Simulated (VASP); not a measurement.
## MgCr2O4: magnetic orders

Wanted: the lowest of several collinear orders of MgCr2O4. The start is a cell from a database of measured crystal structures.

Method: PBE, DFT+U (Cr d 3.5 eV), spin-polarised, from parallel moments; plane waves and PAW (Mg, Cr_pv, O), in the first sound run; inputs show where later runs differ, in VASP 6.6.1.

**1. Starting point**

It takes space group I4_1/amd (No. 141, tetragonal). The conventional cell has a = 5.892 Å, b = 5.892 Å, c = 8.317 Å, α = 90.00°, β = 90.00°, γ = 90.00°. Nearest to Mg lie 4 O at 1.93 Å. Cr has 6 O at 2.01 Å nearest. Nearest to O lie 1 Mg at 1.93 Å and 3 Cr at 2.01 Å. Farther neighbours and most contacts between anions are not listed.

As a file:

```xyz
14
Lattice="-2.9460 2.9460 4.1584 2.9460 -2.9460 4.1584 2.9460 2.9460 -4.1584" Properties=species:S:1:pos:R:3 pbc="T T T"
Mg    0.0000    2.9460    2.0792
Mg    0.0000    0.0000    0.0000
Cr    2.9460    1.4730    1.0396
Cr    1.4730    2.9460   -1.0396
Cr    0.0000    1.4730    5.1980
Cr    1.4730    0.0000    3.1188
O     2.9460   -1.3652    3.0481
O     1.3652    0.0000    5.1273
O     2.9460    1.3652    3.0481
O     1.5808    2.9460    0.9689
O     0.0000    1.3652    3.1895
O     4.3112    0.0000    1.1103
O     2.9460    1.5808   -0.9689
O     1.5808    0.0000    1.1103
```

**2. Magnetic order, start order ferro**

Each run starts from other signs of the moments at the same geometry and cutoff; gentle mixing helps it keep them. Any wave vector in a name is a fraction of the reciprocal vectors of the first cell as typed.

INCAR

```
SYSTEM = MgCr2O4
PREC = Normal
ENCUT = 480
EDIFF = 1E-06
NELM = 150
ISMEAR = -1
SIGMA = 0.1
LREAL = .FALSE.
ALGO = Normal
GGA = PE
NBANDS = 67
ISPIN = 2
MAGMOM = 0 0 3 3 3 3 0 0 0 0 0 0 0 0
LDAU = .TRUE.
LDAUTYPE = 2
LDAUL = -1 2 -1
LDAUU = 0 3.5 0
LDAUJ = 0 0 0
LDAUPRINT = 1
LASPH = .TRUE.
LMAXMIX = 4
LORBIT = 11
LWAVE = .FALSE.
LCHARG = .TRUE.
KPAR = 4
AMIX = 0.2
BMIX = 1E-04
AMIX_MAG = 0.8
BMIX_MAG = 1E-04
```

POSCAR

```
MgCr2O4
1.0
   -2.9459950000      2.9459950000      4.1583850000
    2.9459950000     -2.9459950000      4.1583850000
    2.9459950000      2.9459950000     -4.1583850000
Mg Cr O
2 4 8
Direct
    0.7500000000      0.2500000000      0.5000000000
    0.0000000000      0.0000000000      0.0000000000
    0.3750000000      0.6250000000      0.7500000000
    0.3750000000      0.1250000000      0.7500000000
    0.8750000000      0.6250000000      0.2500000000
    0.3750000000      0.6250000000      0.2500000000
    0.1348000000      0.8665000000      0.2683000000
    0.6165000000      0.8482000000      0.2317000000
    0.5982000000      0.8665000000      0.7317000000
    0.6165000000      0.3848000000      0.7683000000
    0.6152000000      0.3835000000      0.2317000000
    0.1335000000      0.8652000000      0.7317000000
    0.1518000000      0.3835000000      0.7683000000
    0.1335000000      0.4018000000      0.2683000000
```

KPOINTS

```
Automatic mesh
0
Gamma
8 8 8
0 0 0
```

Potentials, in the order of the species: Mg, Cr_pv and O (PBE family, release 64).

Command:

```sh
mpirun -np 4 vasp_std
```

The program printed:

```text
[banner, memory and clock lines left out]
running    4 mpi-ranks, on    1 nodes
 distrk:  each k-point on    1 cores,    4 groups
 distr:  one band on    1 cores,    1 groups

 POSCAR found type information on POSCAR MgCrO
 POSCAR found :  3 types and      14 ions
 LDA part: xc-table for (Slater+PW92), standard interpolation
 POSCAR, INCAR and KPOINTS ok, starting setup
 FFT: planning ... GRIDC
 FFT: planning ... GRID_SOFT
 FFT: planning ... GRID
 WAVECAR not read
 entering main loop
       N       E                     dE             d eps       ncg     rms          rms(c)
DAV:   1     0.128234730635E+04    0.12823E+04   -0.51271E+04 16636   0.153E+03
DAV:   2     0.279286455723E+02   -0.12544E+04   -0.11599E+04 16918   0.472E+02
DAV:   3    -0.115392636364E+03   -0.14332E+03   -0.14020E+03 16958   0.169E+02
DAV:   4    -0.119773863214E+03   -0.43812E+01   -0.43207E+01 19004   0.299E+01
DAV:   5    -0.119876454177E+03   -0.10259E+00   -0.10244E+00 20292   0.434E+00    0.439E+01
DAV:   6    -0.104469169606E+03    0.15407E+02   -0.51715E+01 21117   0.401E+01    0.244E+01
DAV:   7    -0.103976337265E+03    0.49283E+00   -0.14264E+01 19832   0.189E+01    0.187E+01
DAV:   8    -0.104054881682E+03   -0.78544E-01   -0.20666E+00 18150   0.126E+01    0.145E+01
DAV:   9    -0.104269849057E+03   -0.21497E+00   -0.15247E+00 20084   0.121E+01    0.805E+00
DAV:  10    -0.104140006546E+03    0.12984E+00   -0.51388E-01 18602   0.682E+00    0.156E+00
DAV:  11    -0.104127812070E+03    0.12194E-01   -0.19813E-01 19706   0.242E+00    0.491E-01
DAV:  12    -0.104127271204E+03    0.54087E-03   -0.21001E-02 17685   0.101E+00    0.363E-01
DAV:  13    -0.104127119824E+03    0.15138E-03   -0.24518E-03 17772   0.372E-01    0.208E-01
DAV:  14    -0.104127286057E+03   -0.16623E-03   -0.12623E-03 19515   0.178E-01    0.738E-02
DAV:  15    -0.104127317756E+03   -0.31699E-04   -0.13865E-04 17938   0.600E-02    0.414E-02
DAV:  16    -0.104127315376E+03    0.23805E-05   -0.73974E-05 19554   0.433E-02    0.218E-02
DAV:  17    -0.104127319225E+03   -0.38491E-05   -0.13710E-05 16512   0.215E-02    0.115E-02
DAV:  18    -0.104127319280E+03   -0.54953E-07   -0.27114E-06 12836   0.945E-03
   1 F= -.10412732E+03 E0= -.10412732E+03  d E =-.229260E-06  mag=    12.0000
```

Wall time 4 min (4 MPI ranks of AMD EPYC 7R43, shared host); peak memory 2.6 GiB.

The logs omit lines about the potential files and the build; timing stands in the text.

OUTCAR, selected parts (step 2):

```text
ion  position               nearest neighbor table
   1  0.750  0.250  0.500-  10 1.93  11 1.93   8 1.93  13 1.93   2 3.61   2 3.61   2 3.61   2 3.61

  LATTYP: Found a body centered tetragonal cell.
 ALAT       =     5.8919900000
 C/A-ratio  =     1.4115383767

 Subroutine GETGRP returns: Found 16 space group operations
 (whereof  8 operations were pure point group operations)

The static configuration has the point symmetry D_2d.
 The point group associated with its full space group is D_4h.

 Found     59 irreducible k-points:

   k-points           NKPTS =     59   k-points in BZ     NKDIM =     59   number of bands    NBANDS=     67

   dimension x,y,z NGX =    32 NGY =   32 NGZ =   32
   dimension x,y,z NGXF=    64 NGYF=   64 NGZF=   64

   ENCUT  =  480.0 eV  35.28 Ry    5.94 a.u.  10.52 10.52 10.52*2*pi/ulx,y,z

   NELECT =     100.0000    total number of electrons

 k-points in reciprocal lattice and weights: Automatic mesh
   0.00000000  0.00000000  0.00000000       0.002
   0.12500000 -0.00000000  0.00000000       0.016
   0.25000000 -0.00000000  0.00000000       0.016
   0.37500000 -0.00000000  0.00000000       0.016
   0.50000000 -0.00000000  0.00000000       0.008
   0.12500000  0.12500000  0.00000000       0.016
   0.25000000  0.12500000  0.00000000       0.031
   0.37500000  0.12500000  0.00000000       0.031
   0.50000000  0.12500000  0.00000000       0.031
[...]
-0.37500000 -0.37500000  0.37500000       0.004
   0.50000000  0.50000000  0.50000000       0.002

atom =   3  type =  2  l = 2

 onsite density matrix

spin component  1

  0.3044  0.0000  0.0000  0.0037  0.0000
  0.0000  0.9531  0.0049  0.0000  0.0000
  0.0000  0.0049  0.3041  0.0000 -0.0049
  0.0037  0.0000  0.0000  0.9531 -0.0000
  0.0000  0.0000 -0.0049 -0.0000  0.9531

spin component  2

  0.2140 -0.0000  0.0000 -0.0089 -0.0000
 -0.0000  0.0482 -0.0058  0.0000  0.0009
  0.0000 -0.0058  0.2133 -0.0000  0.0077
 -0.0089  0.0000 -0.0000  0.0467 -0.0000
 -0.0000  0.0009  0.0077 -0.0000  0.0475

 occupancies and eigenvectors

  o =  0.0463  v =  0.0000  0.0000  0.0000  0.0000  0.0000  0.0529  0.0000 -0.0000  0.9986  0.0000      0.0000  0.0000  0.0000  0.0000  0.0000  0.0000  0.0000  0.0000  0.0000  0.0000
  o =  0.0463  v =  0.0000  0.0000  0.0000  0.0000  0.0000  0.0000 -0.5777 -0.0578 -0.0000  0.8142      0.0000  0.0000  0.0000  0.0000  0.0000  0.0000  0.0000  0.0000  0.0000  0.0000
  o =  0.0489  v =  0.0000  0.0000  0.0000  0.0000  0.0000  0.0000 -0.8155 -0.0018 -0.0000 -0.5788      0.0000  0.0000  0.0000  0.0000  0.0000  0.0000  0.0000  0.0000  0.0000  0.0000
  o =  0.2139  v =  0.0000  0.0000  0.0000  0.0000  0.0000  0.0000 -0.0349  0.9983  0.0000  0.0461      0.0000  0.0000  0.0000  0.0000  0.0000  0.0000  0.0000  0.0000  0.0000  0.0000
  o =  0.2145  v =  0.0000  0.0000  0.0000  0.0000  0.0000 -0.9986  0.0000 -0.0000  0.0529  0.0000      0.0000  0.0000  0.0000  0.0000  0.0000  0.0000  0.0000  0.0000  0.0000  0.0000
  o =  0.3040  v =  0.0000  0.0075 -0.9999 -0.0000 -0.0075  0.0000  0.0000  0.0000  0.0000  0.0000      0.0000  0.0000  0.0000  0.0000  0.0000  0.0000  0.0000  0.0000  0.0000  0.0000
  o =  0.3044  v =  1.0000 -0.0000  0.0000 -0.0057  0.0000  0.0000  0.0000  0.0000  0.0000  0.0000      0.0000  0.0000  0.0000  0.0000  0.0000  0.0000  0.0000  0.0000  0.0000  0.0000
  o =  0.9531  v = -0.0000 -0.5895  0.0016 -0.0000 -0.8078  0.0000  0.0000  0.0000  0.0000  0.0000      0.0000  0.0000  0.0000  0.0000  0.0000  0.0000  0.0000  0.0000  0.0000  0.0000
  o =  0.9532  v = -0.0057 -0.0000 -0.0000 -1.0000  0.0000  0.0000  0.0000  0.0000  0.0000  0.0000      0.0000  0.0000  0.0000  0.0000  0.0000  0.0000  0.0000  0.0000  0.0000  0.0000
  o =  0.9532  v =  0.0000 -0.8077 -0.0105  0.0000  0.5895  0.0000  0.0000  0.0000  0.0000  0.0000      0.0000  0.0000  0.0000  0.0000  0.0000  0.0000  0.0000  0.0000  0.0000  0.0000

atom =   4  type =  2  l = 2

 onsite density matrix

spin component  1

  0.3044 -0.0037  0.0000 -0.0000  0.0000
 -0.0037  0.9531  0.0000 -0.0000  0.0000
  0.0000  0.0000  0.3041 -0.0049  0.0049
 -0.0000 -0.0000 -0.0049  0.9531  0.0000
  0.0000  0.0000  0.0049  0.0000  0.9531

spin component  2

  0.2140  0.0089  0.0000  0.0000  0.0000
  0.0089  0.0467 -0.0000 -0.0000 -0.0000
  0.0000 -0.0000  0.2133  0.0058 -0.0077
  0.0000 -0.0000  0.0058  0.0482  0.0009
  0.0000 -0.0000 -0.0077  0.0009  0.0475

 occupancies and eigenvectors

  o =  0.0463  v =  0.0000  0.0000  0.0000  0.0000  0.0000 -0.0529  0.9986  0.0000  0.0000  0.0000      0.0000  0.0000  0.0000  0.0000  0.0000  0.0000  0.0000  0.0000  0.0000  0.0000
  o =  0.0463  v =  0.0000  0.0000  0.0000  0.0000  0.0000  0.0000 -0.0000 -0.0578  0.5777 -0.8142      0.0000  0.0000  0.0000  0.0000  0.0000  0.0000  0.0000  0.0000  0.0000  0.0000
  o =  0.0489  v =  0.0000  0.0000  0.0000  0.0000  0.0000  0.0000 -0.0000 -0.0018  0.8155  0.5788      0.0000  0.0000  0.0000  0.0000  0.0000  0.0000  0.0000  0.0000  0.0000  0.0000
  o =  0.2139  v =  0.0000  0.0000  0.0000  0.0000  0.0000  0.0000 -0.0000  0.9983  0.0349 -0.0461      0.0000  0.0000  0.0000  0.0000  0.0000  0.0000  0.0000  0.0000  0.0000  0.0000
  o =  0.2145  v =  0.0000  0.0000  0.0000  0.0000  0.0000 -0.9986 -0.0529 -0.0000 -0.0000 -0.0000      0.0000  0.0000  0.0000  0.0000  0.0000  0.0000  0.0000  0.0000  0.0000  0.0000
  o =  0.3040  v =  0.0000  0.0000 -0.9999 -0.0075  0.0075  0.0000  0.0000  0.0000  0.0000  0.0000      0.0000  0.0000  0.0000  0.0000  0.0000  0.0000  0.0000  0.0000  0.0000  0.0000
  o =  0.3044  v =  1.0000  0.0057  0.0000  0.0000 -0.0000  0.0000  0.0000  0.0000  0.0000  0.0000      0.0000  0.0000  0.0000  0.0000  0.0000  0.0000  0.0000  0.0000  0.0000  0.0000
  o =  0.9531  v =  0.0000 -0.0000  0.0016  0.5895  0.8078  0.0000  0.0000  0.0000  0.0000  0.0000      0.0000  0.0000  0.0000  0.0000  0.0000  0.0000  0.0000  0.0000  0.0000  0.0000
  o =  0.9532  v =  0.0057 -1.0000  0.0000 -0.0000  0.0000  0.0000  0.0000  0.0000  0.0000  0.0000      0.0000  0.0000  0.0000  0.0000  0.0000  0.0000  0.0000  0.0000  0.0000  0.0000
  o =  0.9532  v = -0.0000  0.0000  0.0105 -0.8077  0.5895  0.0000  0.0000  0.0000  0.0000  0.0000      0.0000  0.0000  0.0000  0.0000  0.0000  0.0000  0.0000  0.0000  0.0000  0.0000

atom =   5  type =  2  l = 2

 onsite density matrix

spin component  1

  0.3044 -0.0000  0.0000 -0.0037 -0.0000
 -0.0000  0.9531 -0.0049  0.0000 -0.0000
  0.0000 -0.0049  0.3041  0.0000 -0.0049
 -0.0037  0.0000  0.0000  0.9531  0.0000
 -0.0000 -0.0000 -0.0049  0.0000  0.9531

spin component  2

  0.2140 -0.0000  0.0000  0.0089 -0.0000
 -0.0000  0.0482  0.0058 -0.0000 -0.0009
  0.0000  0.0058  0.2133 -0.0000  0.0077
[...]
o =  0.2145  v =  0.0000  0.0000  0.0000  0.0000  0.0000 -0.9986  0.0529 -0.0000  0.0000  0.0000      0.0000  0.0000  0.0000  0.0000  0.0000  0.0000  0.0000  0.0000  0.0000  0.0000
  o =  0.3040  v =  0.0000 -0.0000 -0.9999  0.0075  0.0075  0.0000  0.0000  0.0000  0.0000  0.0000      0.0000  0.0000  0.0000  0.0000  0.0000  0.0000  0.0000  0.0000  0.0000  0.0000
  o =  0.3044  v = -1.0000  0.0057 -0.0000  0.0000 -0.0000  0.0000  0.0000  0.0000  0.0000  0.0000      0.0000  0.0000  0.0000  0.0000  0.0000  0.0000  0.0000  0.0000  0.0000  0.0000
  o =  0.9531  v =  0.0000 -0.0000 -0.0016  0.5895 -0.8078  0.0000  0.0000  0.0000  0.0000  0.0000      0.0000  0.0000  0.0000  0.0000  0.0000  0.0000  0.0000  0.0000  0.0000  0.0000
  o =  0.9532  v = -0.0057 -1.0000  0.0000 -0.0000  0.0000  0.0000  0.0000  0.0000  0.0000  0.0000      0.0000  0.0000  0.0000  0.0000  0.0000  0.0000  0.0000  0.0000  0.0000  0.0000
  o =  0.9532  v =  0.0000 -0.0000  0.0105  0.8077  0.5895  0.0000  0.0000  0.0000  0.0000  0.0000      0.0000  0.0000  0.0000  0.0000  0.0000  0.0000  0.0000  0.0000  0.0000  0.0000

 average (electrostatic) potential at core
       1 -34.1249       2 -34.1249       3 -70.9429       4 -70.9429       5 -70.9429
       6 -70.9429       7 -69.4725       8 -69.4725       9 -69.4725      10 -69.4725
      11 -69.4725      12 -69.4725      13 -69.4725      14 -69.4725

 E-fermi :   6.2947

 spin component 1
 k-point     1 :       0.0000    0.0000    0.0000
  band No.  band energies     occupation
    ...
     52       3.8024      1.00000
     53       3.8032      1.00000
     54       4.2011      1.00000
     55       4.2012      1.00000
     56       4.2111      1.00000
     57       8.7618      0.00000
     58       8.7705      0.00000
     59       8.7988      0.00000
     60       8.7988      0.00000
     61       8.8012      0.00000
    ...

 k-point     2 :       0.1250   -0.0000    0.0000
  band No.  band energies     occupation
    ...
     52       3.8565      1.00000
     53       3.8573      1.00000
     54       4.2069      1.00000
     55       4.2132      1.00000
     56       4.2591      1.00000
     57       8.7174      0.00000
     58       8.7258      0.00000
     59       8.7582      0.00000
     60       8.7588      0.00000
     61       8.7608      0.00000
    ...

 k-point     3 :       0.2500   -0.0000    0.0000
  band No.  band energies     occupation
    ...
     52       3.9752      1.00000
     53       3.9798      1.00000
     54       4.2187      1.00000
     55       4.2254      1.00000
     56       4.3431      1.00000
     57       8.5882      0.00000
     58       8.5950      0.00000
     59       8.6565      0.00000
     60       8.6572      0.00000
     61       8.6715      0.00000
    ...

 k-point     4 :       0.3750   -0.0000    0.0000
  band No.  band energies     occupation
    ...
     52       4.0795      1.00000
     53       4.0874      1.00000
     54       4.2251      1.00000
     55       4.2317      1.00000
     56       4.4026      1.00000
     57       8.4740      0.00000
     58       8.4782      0.00000
     59       8.5373      0.00000
     60       8.5378      0.00000
     61       8.5910      0.00000
    ...

 k-point     5 :       0.5000   -0.0000    0.0000
  band No.  band energies     occupation
    ...
     52       4.1218      1.00000
     53       4.1314      1.00000
     54       4.2232      1.00000
     55       4.2291      1.00000
     56       4.4243      1.00000
     57       8.4471      0.00000
     58       8.4489      0.00000
     59       8.4698      0.00000
     60       8.4722      0.00000
     61       8.5598      0.00000
    ...

 k-point     6 :       0.1250    0.1250    0.0000
  band No.  band energies     occupation
    ...
     52       3.9217      1.00000
     53       3.9655      1.00000
     54       4.1767      1.00000
     55       4.2800      1.00000
     56       4.3190      1.00000
     57       8.6086      0.00000
     58       8.6619      0.00000
     59       8.6716      0.00000
     60       8.6832      0.00000
     61       8.7518      0.00000
    ...

  Total        7.9960519      7.9960519      7.8198682      0.0000000      0.0000000      0.0000000
  in kB       88.7436914     88.7436914     86.7883270      0.0000000      0.0000000      0.0000000
  external PRESSURE =      88.0919033 kB  Pullay stress =       0.0000000 kB

  energy-cutoff  :      480.00
  volume of cell :      144.36
      direct lattice vectors                 reciprocal lattice vectors
    -2.945995000  2.945995000  4.158385000     0.000000000  0.169721945  0.120238987
     2.945995000 -2.945995000  4.158385000     0.169721945  0.000000000  0.120238987
     2.945995000  2.945995000 -4.158385000     0.169721945  0.169721945  0.000000000

 POSITION                                       TOTAL-FORCE (eV/Angst)
 -----------------------------------------------------------------------------------
      0.00000      2.94599      2.07919        -0.000000     -0.000000      0.000000
      0.00000      0.00000      0.00000        -0.000000     -0.000000      0.000000
      2.94599      1.47300      1.03960        -0.000000     -0.000000      0.000000
      1.47300      2.94599     -1.03960        -0.000000     -0.000000      0.000000
      0.00000      1.47300      5.19798        -0.000000     -0.000000      0.000000
      1.47300      0.00000      3.11879        -0.000000     -0.000000      0.000000
      2.94599     -1.36517      3.04810         0.000000      0.376807     -0.293349
      1.36517     -0.00000      5.12729        -0.376807     -0.000000     -0.293349
      2.94600      1.36517      3.04810         0.000000     -0.376807     -0.293349
      1.58082      2.94599      0.96890         0.376807     -0.000000     -0.293349
     -0.00000      1.36517      3.18948        -0.000000     -0.376807      0.293349
      4.31117      0.00000      1.11029        -0.376807     -0.000000      0.293349
      2.94599      1.58082     -0.96890        -0.000000      0.376807      0.293349
      1.58082     -0.00000      1.11029         0.376807     -0.000000      0.293349
 -----------------------------------------------------------------------------------
    total drift:                                0.000000      0.000000     -0.000000

  FREE ENERGIE OF THE ION-ELECTRON SYSTEM (eV)
  ---------------------------------------------------
  free  energy   TOTEN  =      -104.1273192798 eV

  energy  without entropy=     -104.1273190505  energy(sigma->0) =     -104.12731917

 total charge
# of ion       s       p       d       tot
------------------------------------------
    1        0.168   0.197   0.086   0.452
    2        0.168   0.197   0.086   0.452
    3        0.301   6.349   4.007  10.657
    4        0.301   6.349   4.007  10.657
    5        0.301   6.349   4.007  10.657
    6        0.301   6.349   4.007  10.657
    7        1.558   3.538   0.000   5.095
    8        1.558   3.538   0.000   5.095
    9        1.558   3.538   0.000   5.095
   10        1.558   3.538   0.000   5.095
   11        1.558   3.538   0.000   5.095
   12        1.558   3.538   0.000   5.095
   13        1.558   3.538   0.000   5.095
   14        1.558   3.538   0.000   5.095
--------------------------------------------------
tot         14.003  54.092  16.201  84.296

 magnetization (x)
# of ion       s       p       d       tot
------------------------------------------
    1        0.004   0.004   0.001   0.009
    2        0.004   0.004   0.001   0.009
    3        0.028   0.028   2.892   2.948
    4        0.028   0.028   2.892   2.948
    5        0.028   0.028   2.892   2.948
    6        0.028   0.028   2.892   2.948
    7       -0.002  -0.018   0.000  -0.020
    8       -0.002  -0.018   0.000  -0.020
    9       -0.002  -0.018   0.000  -0.020
   10       -0.002  -0.018   0.000  -0.020
   11       -0.002  -0.018   0.000  -0.020
   12       -0.002  -0.018   0.000  -0.020
   13       -0.002  -0.018   0.000  -0.020
   14       -0.002  -0.018   0.000  -0.020
--------------------------------------------------
tot          0.102  -0.022  11.571  11.651

[... 6 further parts left out ...]
```

The magnetic state follows from one typed start and may not be the lowest. The gap is read on the k-mesh alone, so it is an upper bound where the band edges lie off the mesh.

Numbers from this step:

```yaml
electronic_cycles: 18
electrons: 100
free_energy_toten: -104.1273 eV
fermi_energy: 6.295 eV
moment_of_the_cell_from_the_last_line_of_the_log: 12 μB
metallic: no
gap_on_the_k_mesh: 2.986 eV
least_direct_gap_on_the_k_mesh: 2.986 eV
```

Spin moment in the PAW sphere by atom:

| atom | spin moment in the PAW sphere (μB) |
| --- | --- |
| Mg1 | 0.01 |
| Mg2 | 0.01 |
| Cr3 | 2.95 |
| Cr4 | 2.95 |
| Cr5 | 2.95 |
| Cr6 | 2.95 |
| O7 | -0.02 |
| O8 | -0.02 |
| O9 | -0.02 |
| O10 | -0.02 |
| O11 | -0.02 |
| O12 | -0.02 |
| O13 | -0.02 |
| O14 | -0.02 |

Force by atom:

| atom | x (eV/Å) | y (eV/Å) | z (eV/Å) | size |
| --- | --- | --- | --- | --- |
| Mg1 | 0.000 | 0.000 | 0.000 | 0.000 |
| Mg2 | 0.000 | 0.000 | 0.000 | 0.000 |
| Cr3 | 0.000 | 0.000 | 0.000 | 0.000 |
| Cr4 | 0.000 | 0.000 | 0.000 | 0.000 |
| Cr5 | 0.000 | 0.000 | 0.000 | 0.000 |
| Cr6 | 0.000 | 0.000 | 0.000 | 0.000 |
| O7 | 0.000 | 0.377 | -0.293 | 0.478 |
| O8 | -0.377 | 0.000 | -0.293 | 0.478 |
| O9 | 0.000 | -0.377 | -0.293 | 0.478 |
| O10 | 0.377 | 0.000 | -0.293 | 0.478 |
| O11 | 0.000 | -0.377 | 0.293 | 0.478 |
| O12 | -0.377 | 0.000 | 0.293 | 0.478 |
| O13 | 0.000 | 0.377 | 0.293 | 0.478 |
| O14 | 0.377 | 0.000 | 0.293 | 0.478 |

(Continued in part 2 of 3.)

[Lines on the potential files, build, host, timing and source positions are cut from VASP's logs without a mark.]

[Logs are printed without paths, hosts, clocks, repeated set-up lines and the standing remarks that a program may print on its own settings, such as how far it seeks lower states.]

[Hosts, paths, dates, database ids (printed as entryN), source tags and the programs' standing remarks are cut or masked in the printed files.]

[Runs that stopped without an error message from VASP are left out.]

[In band tables of VASP the shares of atoms and orbitals are scaled to a sum of 1 inside the atoms' spheres.]
